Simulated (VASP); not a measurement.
# MnS: accuracy against cost in the PAW data sets and smearing, part 2 of 3

A convergence test on MnS: the PAW data sets and smearing. The series runs use LDA. The start is a computed cell from the Materials Project.

VASP 6.6.1, plane waves and PAW; the level of theory is named at each step.

Still holding for the runs below: The k-mesh is coarse for a metal.

So far. Step 5 (PAW data sets: semicore 64: Mn sv S): With 21 valence electrons the pressure is -7.22 GPa, -2.01 GPa from the first of the series, after 20 cycles in 10 s. Step 6 (PAW data sets: GW 64: Mn sv GW S GW): With 21 valence electrons the pressure is -7.14 GPa, -1.93 GPa from the first of the series, after 17 cycles in 10 s.

**7. PAW data sets: hard 64: Mn pv S h**

This step: LDA, spin-polarised from a ferromagnetic start (one magnetic atom a cell); plane waves and PAW (Mn_pv, S_h) (VASP 6.6.1).

Input file INCAR:

```
SYSTEM = MnS
PREC = Accurate
ENCUT = 530
EDIFF = 1E-06
NELM = 100
ISMEAR = -1
SIGMA = 0.05
LREAL = .FALSE.
ALGO = Normal
GGA = CA
NBANDS = 16
ISPIN = 2
MAGMOM = 4 0
LMAXMIX = 4
LORBIT = 11
LWAVE = .FALSE.
LCHARG = .FALSE.
KPAR = 2
ISIF = 2
```

Input file POSCAR:

```
MnS
1.0
    0.0000000000      2.4734634191      2.4734634191
    2.4734634191      0.0000000000      2.4734634191
    2.4734634191      2.4734634191      0.0000000000
Mn S
1 1
Direct
    0.0000000000      0.0000000000      0.0000000000
    0.2500000000      0.2500000000      0.2500000000
```

Input file KPOINTS:

```
Automatic mesh
0
Gamma
7 7 7
0 0 0
```

The projector-augmented-wave data sets are Mn_pv and S_h (PBE family, release 64).

Launch:

```console
> mpirun -np 2 vasp_std
```

The log of the run:

```text
[... set-up lines as in an earlier step ...]
 entering main loop
       N       E                     dE             d eps       ncg     rms          rms(c)
DAV:   1     0.146134530593E+03    0.14613E+03   -0.10842E+04  1280   0.128E+03
DAV:   2    -0.104951434408E+02   -0.15663E+03   -0.15056E+03  1504   0.343E+02
DAV:   3    -0.162395690741E+02   -0.57444E+01   -0.57165E+01  1504   0.718E+01
DAV:   4    -0.163221380198E+02   -0.82569E-01   -0.82548E-01  1520   0.904E+00
[...]
DAV:  13    -0.155549545446E+02   -0.20949E-04   -0.18063E-05  1488   0.479E-02    0.187E-02
DAV:  14    -0.155549566319E+02   -0.20873E-05   -0.64121E-06  1192   0.236E-02    0.954E-03
DAV:  15    -0.155549568039E+02   -0.17203E-06   -0.55641E-07   720   0.898E-03
   1 F= -.15554957E+02 E0= -.15543632E+02  d E =-.226486E-01  mag=     0.1582
```

The job ended after 6.6 s (2 MPI ranks of AMD EPYC 9R45, shared host; peak memory 0.24 GiB).

Parts of OUTCAR (step 7):

```text
  Total       -1.1415144     -1.1415144     -1.1415144      0.0000000      0.0000000      0.0000000
  in kB      -60.4290146    -60.4290146    -60.4290146      0.0000000      0.0000000      0.0000000
  external PRESSURE =     -60.4290146 kB  Pullay stress =       0.0000000 kB

  FREE ENERGIE OF THE ION-ELECTRON SYSTEM (eV)
  ---------------------------------------------------
  free  energy   TOTEN  =       -15.5549568039 eV

  energy  without entropy=      -15.5323081926  energy(sigma->0) =      -15.54363250

 magnetization (x)
# of ion       s       p       d       tot
------------------------------------------
    1        0.005   0.002   0.145   0.151
    2       -0.000  -0.002   0.000  -0.002
--------------------------------------------------
tot          0.004  -0.000   0.145   0.149

[... 2 parts as in an earlier step ...]

[... 2 further parts left out ...]
[key lines of the parts left out:]
E-fermi :   7.5122
```

With 19 valence electrons the pressure is -6.04 GPa, -0.83 GPa from the first of the series, after 15 cycles in 6.6 s.

**8. The PAW data sets series as a table**

This step: convergence of LDA results with the datasets; plane waves and PAW (VASP 6.6.1).

No new run; the numbers come from the runs before.

Results of the series, by row:

| setting | status | pressure (GPa) | moment (μB) | SCF cycles | wall time (s) |
| --- | --- | --- | --- | --- | --- |
| minimal 64: Mn S, 400 eV | converged | -5.211 | 0.1678 | 15 | 4 |
| recommended 64: Mn_pv S, 400 eV | converged | -6.564 | 0.1635 | 16 | 4.4 |
| recommended 54: Mn_pv S, 400 eV | converged | -6.564 | 0.1635 | 16 | 4.4 |
| semicore 64: Mn_sv S, 510 eV | converged | -7.222 | 0.1682 | 20 | 10.2 |
| gw 64: Mn_sv_GW S_GW, 500 eV | converged | -7.141 | 0.1706 | 17 | 10.2 |
| hard 64: Mn_pv S_h, 530 eV | converged | -6.043 | 0.1581 | 15 | 6.6 |

**9. Smearing: ISMEAR = -1, SIGMA = 0.01**

This step: LDA, spin-polarised from a ferromagnetic start (one magnetic atom a cell); plane waves and PAW (Mn_pv, S) (VASP 6.6.1).

Smearing steadies the sum over the Fermi surface at the price of an entropy term.

INCAR, as its differences from that of step 7:

```diff
@@ -2,3 +2,3 @@
 PREC = Accurate
-ENCUT = 530
+ENCUT = 400
 EDIFF = 1E-06
@@ -6,3 +6,3 @@
 ISMEAR = -1
-SIGMA = 0.05
+SIGMA = 0.01
 LREAL = .FALSE.
```

POSCAR is that of step 7.

KPOINTS is that of step 7.

The projector-augmented-wave data sets are Mn_pv and S (PBE family, release 64).

Launch:

```console
> mpirun -np 2 vasp_std
```

The log of the run:

```text
[... set-up lines as in an earlier step ...]
 entering main loop
       N       E                     dE             d eps       ncg     rms          rms(c)
DAV:   1     0.129536720294E+03    0.12954E+03   -0.94158E+03  1312   0.106E+03
DAV:   2    -0.110126634795E+02   -0.14055E+03   -0.13539E+03  1504   0.306E+02
DAV:   3    -0.162499584435E+02   -0.52373E+01   -0.52132E+01  1528   0.668E+01
DAV:   4    -0.163087956353E+02   -0.58837E-01   -0.58828E-01  1520   0.733E+00
DAV:   5    -0.163099107916E+02   -0.11152E-02   -0.11151E-02  1464   0.101E+00    0.188E+01
DAV:   6    -0.161592446857E+02    0.15067E+00   -0.11830E+01  1320   0.481E+01    0.109E+01
DAV:   7    -0.154251218520E+02    0.73412E+00   -0.44938E+00  1280   0.307E+01    0.622E+00
DAV:   8    -0.155098285551E+02   -0.84707E-01   -0.25447E-01  1320   0.551E+00    0.273E+00
DAV:   9    -0.155461853165E+02   -0.36357E-01   -0.53042E-02  1448   0.268E+00    0.110E+00
DAV:  10    -0.155444830917E+02    0.17022E-02   -0.22369E-02  1352   0.154E+00    0.439E-01
DAV:  11    -0.155444768115E+02    0.62802E-05   -0.41374E-03  1376   0.692E-01    0.231E-01
DAV:  12    -0.155445078996E+02   -0.31088E-04   -0.18614E-04  1456   0.125E-01    0.767E-02
DAV:  13    -0.155445181852E+02   -0.10286E-04   -0.19720E-05  1480   0.452E-02    0.295E-02
DAV:  14    -0.155445203809E+02   -0.21958E-05   -0.48216E-06  1256   0.178E-02    0.119E-02
DAV:  15    -0.155445201631E+02    0.21789E-06   -0.64452E-07   712   0.850E-03
   1 F= -.15544520E+02 E0= -.15543600E+02  d E =-.184075E-02  mag=     0.2342
```

Elapsed: 4.2 s, on 2 MPI ranks; peak memory 0.21 GiB; 7.4 s of CPU time.

From OUTCAR (step 9):

```text
   NELECT =      19.0000    total number of electrons

 E-fermi :   7.1144

 spin component 1
 k-point     1 :       0.0000    0.0000    0.0000
  band No.  band energies     occupation
    ...
      5       2.4144      1.00000
      6       2.4144      1.00000
      7       2.4144      1.00000
      8       6.2985      1.00000
      9       6.2985      1.00000
     10      10.7693      0.00000
     11      10.7693      0.00000
     12      10.7693      0.00000
     13      10.8331      0.00000
     14      15.0569      0.00000
    ...

 k-point     2 :       0.1429    0.0000    0.0000
  band No.  band energies     occupation
    ...
      5       2.0252      1.00000
      6       2.4854      1.00000
      7       2.4854      1.00000
      8       6.2489      1.00000
      9       6.2489      1.00000
     10       9.5738      0.00000
     11      10.4883      0.00000
     12      10.4883      0.00000
     13      11.7999      0.00000
     14      14.9838      0.00000
    ...

  Total       -1.2472507     -1.2472507     -1.2472507      0.0000000      0.0000000      0.0000000
  in kB      -66.0264375    -66.0264375    -66.0264375      0.0000000      0.0000000      0.0000000
  external PRESSURE =     -66.0264375 kB  Pullay stress =       0.0000000 kB

 POSITION                                       TOTAL-FORCE (eV/Angst)
 -----------------------------------------------------------------------------------
      0.00000      0.00000      0.00000        -0.000000     -0.000000     -0.000000
      1.23673      1.23673      1.23673         0.000000      0.000000      0.000000
 -----------------------------------------------------------------------------------
    total drift:                                0.000001      0.000001      0.000000

  FREE ENERGIE OF THE ION-ELECTRON SYSTEM (eV)
  ---------------------------------------------------
  free  energy   TOTEN  =       -15.5445201631 eV

  energy  without entropy=      -15.5426794130  energy(sigma->0) =      -15.54359979

 magnetization (x)
# of ion       s       p       d       tot
------------------------------------------
    1        0.007   0.002   0.215   0.224
    2       -0.001  -0.005   0.000  -0.006
--------------------------------------------------
tot          0.006  -0.003   0.215   0.218

[... 8 parts as in an earlier step ...]

[... 14 further parts left out ...]
```

Numbers from this step:

- free energy (TOTEN): -15.54 eV
- Fermi energy: 7.114 eV
- pressure: -6.603 GPa
- moment of the cell, from the last line of the log: 0.2342 μB

Spin moment in the PAW sphere by atom:

| atom | spin moment in the PAW sphere (μB) |
| --- | --- |
| Mn1 | 0.224 |
| S2 | -0.006 |

The series starts at -7.7718 eV an atom and -6.60 GPa, after 15 cycles in 4.2 s. The entropy term T·S comes to 0.92 meV an atom in size.

**10. Smearing: ISMEAR = -1, SIGMA = 0.05**

INCAR, as its differences from that of step 9:

```diff
@@ -6,3 +6,3 @@
 ISMEAR = -1
-SIGMA = 0.01
+SIGMA = 0.05
 LREAL = .FALSE.
```

POSCAR is that of step 9.

KPOINTS is that of step 9.

Launch:

```console
> mpirun -np 2 vasp_std
```

The log of the run:

```text
[... set-up lines as in an earlier step ...]
 entering main loop
       N       E                     dE             d eps       ncg     rms          rms(c)
[... 16 cycles as in an earlier step ...]
   1 F= -.15556949E+02 E0= -.15545662E+02  d E =-.225739E-01  mag=     0.1621
```

It took 4.4 s on 2 MPI ranks; peak memory 0.21 GiB.

OUTCAR, selected parts (step 10):

```text
[... 7 parts as in an earlier step ...]

[... 1 further part left out ...]
[key lines of the parts left out:]
E-fermi :   7.1222
```

Against the run before the energy at zero width moves by -1.03 meV an atom and the pressure by +0.04 GPa, after 16 cycles in 4.4 s. The entropy term T·S comes to 11.29 meV an atom in size.

**11. Smearing: ISMEAR = -1, SIGMA = 0.1**

INCAR, as its differences from that of step 10:

```diff
@@ -6,3 +6,3 @@
 ISMEAR = -1
-SIGMA = 0.05
+SIGMA = 0.1
 LREAL = .FALSE.
```

POSCAR is that of step 10.

KPOINTS is that of step 10.

Launch:

```console
> mpirun -np 2 vasp_std
```

The log of the run:

```text
[... set-up lines as in an earlier step ...]
 entering main loop
       N       E                     dE             d eps       ncg     rms          rms(c)
DAV:   1     0.129520662286E+03    0.12952E+03   -0.94158E+03  1312   0.106E+03
DAV:   2    -0.110607889825E+02   -0.14058E+03   -0.13540E+03  1504   0.306E+02
DAV:   3    -0.162988597861E+02   -0.52381E+01   -0.52152E+01  1528   0.668E+01
DAV:   4    -0.163576552626E+02   -0.58795E-01   -0.58787E-01  1520   0.733E+00
[...]
DAV:  15    -0.155883928469E+02   -0.25685E-04   -0.73570E-05  1440   0.723E-02    0.152E-02
DAV:  16    -0.155883986009E+02   -0.57540E-05   -0.21768E-05  1432   0.380E-02    0.994E-03
DAV:  17    -0.155883991490E+02   -0.54807E-06   -0.16389E-06   944   0.106E-02
   1 F= -.15588399E+02 E0= -.15549045E+02  d E =-.787091E-01  mag=     0.0001
```

The job ended after 4.8 s (2 MPI ranks; peak memory 0.21 GiB; 8.6 s of CPU time).

OUTCAR, selected parts (step 11):

```text
  Total       -1.2117367     -1.2117367     -1.2117367     -0.0000000     -0.0000000      0.0000000
  in kB      -64.1464124    -64.1464124    -64.1464124     -0.0000000     -0.0000000      0.0000000
  external PRESSURE =     -64.1464124 kB  Pullay stress =       0.0000000 kB

 POSITION                                       TOTAL-FORCE (eV/Angst)
 -----------------------------------------------------------------------------------
      0.00000      0.00000      0.00000        -0.000000     -0.000000      0.000000
      1.23673      1.23673      1.23673         0.000000      0.000000     -0.000000
 -----------------------------------------------------------------------------------
    total drift:                                0.000000      0.000000     -0.000000

  FREE ENERGIE OF THE ION-ELECTRON SYSTEM (eV)
  ---------------------------------------------------
  free  energy   TOTEN  =       -15.5883991490 eV

  energy  without entropy=      -15.5096900755  energy(sigma->0) =      -15.54904461

 magnetization (x)
# of ion       s       p       d       tot
------------------------------------------
    1        0.000   0.000   0.002   0.002
    2       -0.000  -0.000   0.000  -0.000
--------------------------------------------------
tot          0.000  -0.000   0.002   0.002

[... 2 parts as in an earlier step ...]

[... 1 further part left out ...]
[key lines of the parts left out:]
E-fermi :   7.1431
```

The moments of the start collapse, so the state is non-magnetic; other starts or orders were not tried.

Against the run before the energy at zero width moves by -1.69 meV an atom and the pressure by +0.15 GPa, after 17 cycles in 4.8 s. The entropy term T·S comes to 39.35 meV an atom in size.

**12. Smearing: ISMEAR = -1, SIGMA = 0.2**

INCAR, as its differences from that of step 11:

```diff
@@ -6,3 +6,3 @@
 ISMEAR = -1
-SIGMA = 0.1
+SIGMA = 0.2
 LREAL = .FALSE.
```

POSCAR is that of step 11.

KPOINTS is that of step 11.

Launch:

```console
> mpirun -np 2 vasp_std
```

The log of the run:

```text
[... set-up lines as in an earlier step ...]
 entering main loop
       N       E                     dE             d eps       ncg     rms          rms(c)
DAV:   1     0.129467663437E+03    0.12947E+03   -0.94158E+03  1312   0.106E+03
DAV:   2    -0.111750063820E+02   -0.14064E+03   -0.13542E+03  1504   0.306E+02
DAV:   3    -0.164179547728E+02   -0.52429E+01   -0.52200E+01  1528   0.669E+01
DAV:   4    -0.164767168135E+02   -0.58762E-01   -0.58754E-01  1520   0.733E+00
[...]
DAV:  14    -0.157023047850E+02   -0.74231E-04   -0.15008E-04  1424   0.131E-01    0.246E-02
DAV:  15    -0.157023106012E+02   -0.58162E-05   -0.25828E-05  1392   0.424E-02    0.831E-03
DAV:  16    -0.157023110712E+02   -0.47008E-06   -0.17442E-06   976   0.108E-02
   1 F= -.15702311E+02 E0= -.15551632E+02  d E =-.301358E+00  mag=    -0.0001
```

It took 4.6 s on 2 MPI ranks; peak memory 0.21 GiB.

From OUTCAR (step 12):

```text
  Total       -1.0200423     -1.0200423     -1.0200423     -0.0000000      0.0000000      0.0000000
  in kB      -53.9985743    -53.9985743    -53.9985743     -0.0000000      0.0000000      0.0000000
  external PRESSURE =     -53.9985743 kB  Pullay stress =       0.0000000 kB

 POSITION                                       TOTAL-FORCE (eV/Angst)
 -----------------------------------------------------------------------------------
      0.00000      0.00000      0.00000         0.000000      0.000000      0.000000
      1.23673      1.23673      1.23673        -0.000000     -0.000000     -0.000000
 -----------------------------------------------------------------------------------
    total drift:                                0.000000      0.000000     -0.000000

  FREE ENERGIE OF THE ION-ELECTRON SYSTEM (eV)
  ---------------------------------------------------
  free  energy   TOTEN  =       -15.7023110712 eV

  energy  without entropy=      -15.4009531299  energy(sigma->0) =      -15.55163210

 magnetization (x)
# of ion       s       p       d       tot
------------------------------------------
    1       -0.000  -0.000  -0.000  -0.000
    2       -0.000  -0.000   0.000  -0.000
--------------------------------------------------
tot         -0.000  -0.000  -0.000  -0.000

[... 2 parts as in an earlier step ...]

[... 1 further part left out ...]
[key lines of the parts left out:]
E-fermi :   7.1943
```

Against the run before the energy at zero width moves by -1.29 meV an atom and the pressure by +1.01 GPa, after 16 cycles in 4.6 s. The entropy term T·S comes to 150.68 meV an atom in size.

**13. Smearing: ISMEAR = -1, SIGMA = 0.5**

INCAR, as its differences from that of step 12:

```diff
@@ -6,3 +6,3 @@
 ISMEAR = -1
-SIGMA = 0.2
+SIGMA = 0.5
 LREAL = .FALSE.
```

POSCAR is that of step 12.

KPOINTS is that of step 12.

Launch:

```console
> mpirun -np 2 vasp_std
```

The log of the run:

```text
[... set-up lines as in an earlier step ...]
 entering main loop
       N       E                     dE             d eps       ncg     rms          rms(c)
DAV:   1     0.129052167260E+03    0.12905E+03   -0.94158E+03  1312   0.106E+03
DAV:   2    -0.118470159968E+02   -0.14090E+03   -0.13566E+03  1504   0.306E+02
DAV:   3    -0.171020085989E+02   -0.52550E+01   -0.52334E+01  1528   0.670E+01
DAV:   4    -0.171606260464E+02   -0.58617E-01   -0.58610E-01  1520   0.732E+00
[...]
DAV:  14    -0.164811827605E+02   -0.13070E-04   -0.20486E-05  1464   0.466E-02    0.164E-02
DAV:  15    -0.164811847474E+02   -0.19869E-05   -0.49450E-06  1336   0.210E-02    0.407E-03
DAV:  16    -0.164811848169E+02   -0.69484E-07   -0.47269E-07   672   0.596E-03
   1 F= -.16481185E+02 E0= -.15584113E+02  d E =-.179414E+01  mag=     0.0001
```

It took 4.6 s on 2 MPI ranks; peak memory 0.21 GiB.

OUTCAR, selected parts (step 13):

```text
  Total        0.1876663      0.1876663      0.1876663      0.0000000      0.0000000      0.0000000
  in kB        9.9346022      9.9346022      9.9346022      0.0000000      0.0000000      0.0000000
  external PRESSURE =       9.9346022 kB  Pullay stress =       0.0000000 kB

 POSITION                                       TOTAL-FORCE (eV/Angst)
 -----------------------------------------------------------------------------------
      0.00000      0.00000      0.00000         0.000000      0.000000      0.000000
      1.23673      1.23673      1.23673        -0.000000     -0.000000     -0.000000
 -----------------------------------------------------------------------------------
    total drift:                                0.000000      0.000000      0.000000

  FREE ENERGIE OF THE ION-ELECTRON SYSTEM (eV)
  ---------------------------------------------------
  free  energy   TOTEN  =       -16.4811848169 eV

  energy  without entropy=      -14.6870406095  energy(sigma->0) =      -15.58411271

 magnetization (x)
# of ion       s       p       d       tot
------------------------------------------
    1       -0.000  -0.000  -0.000  -0.000
    2       -0.000   0.000   0.000   0.000
--------------------------------------------------
tot         -0.000   0.000  -0.000  -0.000

[... 2 parts as in an earlier step ...]

[... 1 further part left out ...]
[key lines of the parts left out:]
E-fermi :   7.3018
```

Against the run before the energy at zero width moves by -16.24 meV an atom and the pressure by +6.39 GPa, after 16 cycles in 4.6 s. The entropy term T·S comes to 897.07 meV an atom in size.

**14. Smearing: ISMEAR = 2, SIGMA = 0.01**

INCAR, as its differences from that of step 13:

```diff
@@ -5,4 +5,4 @@
 NELM = 100
-ISMEAR = -1
-SIGMA = 0.5
+ISMEAR = 2
+SIGMA = 0.01
 LREAL = .FALSE.
```

POSCAR is that of step 13.

KPOINTS is that of step 13.

Launch:

```console
> mpirun -np 2 vasp_std
```

The log of the run:

```text
[... set-up lines as in an earlier step ...]
 entering main loop
       N       E                     dE             d eps       ncg     rms          rms(c)
DAV:   1     0.129536868557E+03    0.12954E+03   -0.94158E+03  1312   0.106E+03
DAV:   2    -0.110111432296E+02   -0.14055E+03   -0.13538E+03  1504   0.306E+02
DAV:   3    -0.162485276043E+02   -0.52374E+01   -0.52156E+01  1528   0.668E+01
DAV:   4    -0.163074197065E+02   -0.58892E-01   -0.58882E-01  1520   0.734E+00
[...]
DAV:  13    -0.155431289495E+02    0.74579E-06   -0.27794E-05  1512   0.551E-02    0.533E-02
DAV:  14    -0.155431374513E+02   -0.85017E-05   -0.52720E-06  1368   0.274E-02    0.169E-02
DAV:  15    -0.155431380025E+02   -0.55123E-06   -0.80931E-07   704   0.109E-02
   1 F= -.15543138E+02 E0= -.15543108E+02  d E =-.120600E-03  mag=     0.2362
```

It took 4.2 s on 2 MPI ranks; peak memory 0.21 GiB; 7.5 s of CPU time.

Parts of OUTCAR (step 14):

```text
  Total       -1.2478452     -1.2478452     -1.2478452      0.0000000      0.0000000      0.0000000
  in kB      -66.0579105    -66.0579105    -66.0579105      0.0000000      0.0000000      0.0000000
  external PRESSURE =     -66.0579105 kB  Pullay stress =       0.0000000 kB

 POSITION                                       TOTAL-FORCE (eV/Angst)
 -----------------------------------------------------------------------------------
      0.00000      0.00000      0.00000         0.000000      0.000000      0.000000
      1.23673      1.23673      1.23673        -0.000000     -0.000000     -0.000000
 -----------------------------------------------------------------------------------
    total drift:                                0.000001      0.000001      0.000001

  FREE ENERGIE OF THE ION-ELECTRON SYSTEM (eV)
  ---------------------------------------------------
  free  energy   TOTEN  =       -15.5431380025 eV

  energy  without entropy=      -15.5430174023  energy(sigma->0) =      -15.54310785

 magnetization (x)
# of ion       s       p       d       tot
------------------------------------------
    1        0.007   0.003   0.218   0.227
    2       -0.001  -0.006   0.000  -0.006
--------------------------------------------------
tot          0.006  -0.003   0.218   0.221

[... 2 parts as in an earlier step ...]

[... 1 further part left out ...]
[key lines of the parts left out:]
E-fermi :   7.1080
```

Against the first of the series the energy at zero width moves by +0.25 meV an atom while the pressure stays within 0.01 GPa, after 15 cycles in 4.2 s. The entropy term T·S comes to 0.06 meV an atom in size.

(Continued in part 3 of 3.)

[Lines on the potential files, build, host, timing and source positions are cut from VASP's logs without a mark.]

[Logs are printed without paths, hosts, clocks, repeated set-up lines and the standing remarks that a program may print on its own settings, such as how far it seeks lower states.]

[Hosts, paths, dates, database ids (printed as entryN), source tags and the programs' standing remarks are cut or masked in the printed files.]

[A measured line is paired with the nearest computed mode of its activity, which favours agreement.]

[In band tables of VASP the shares of atoms and orbitals are scaled to a sum of 1 inside the atoms' spheres.]
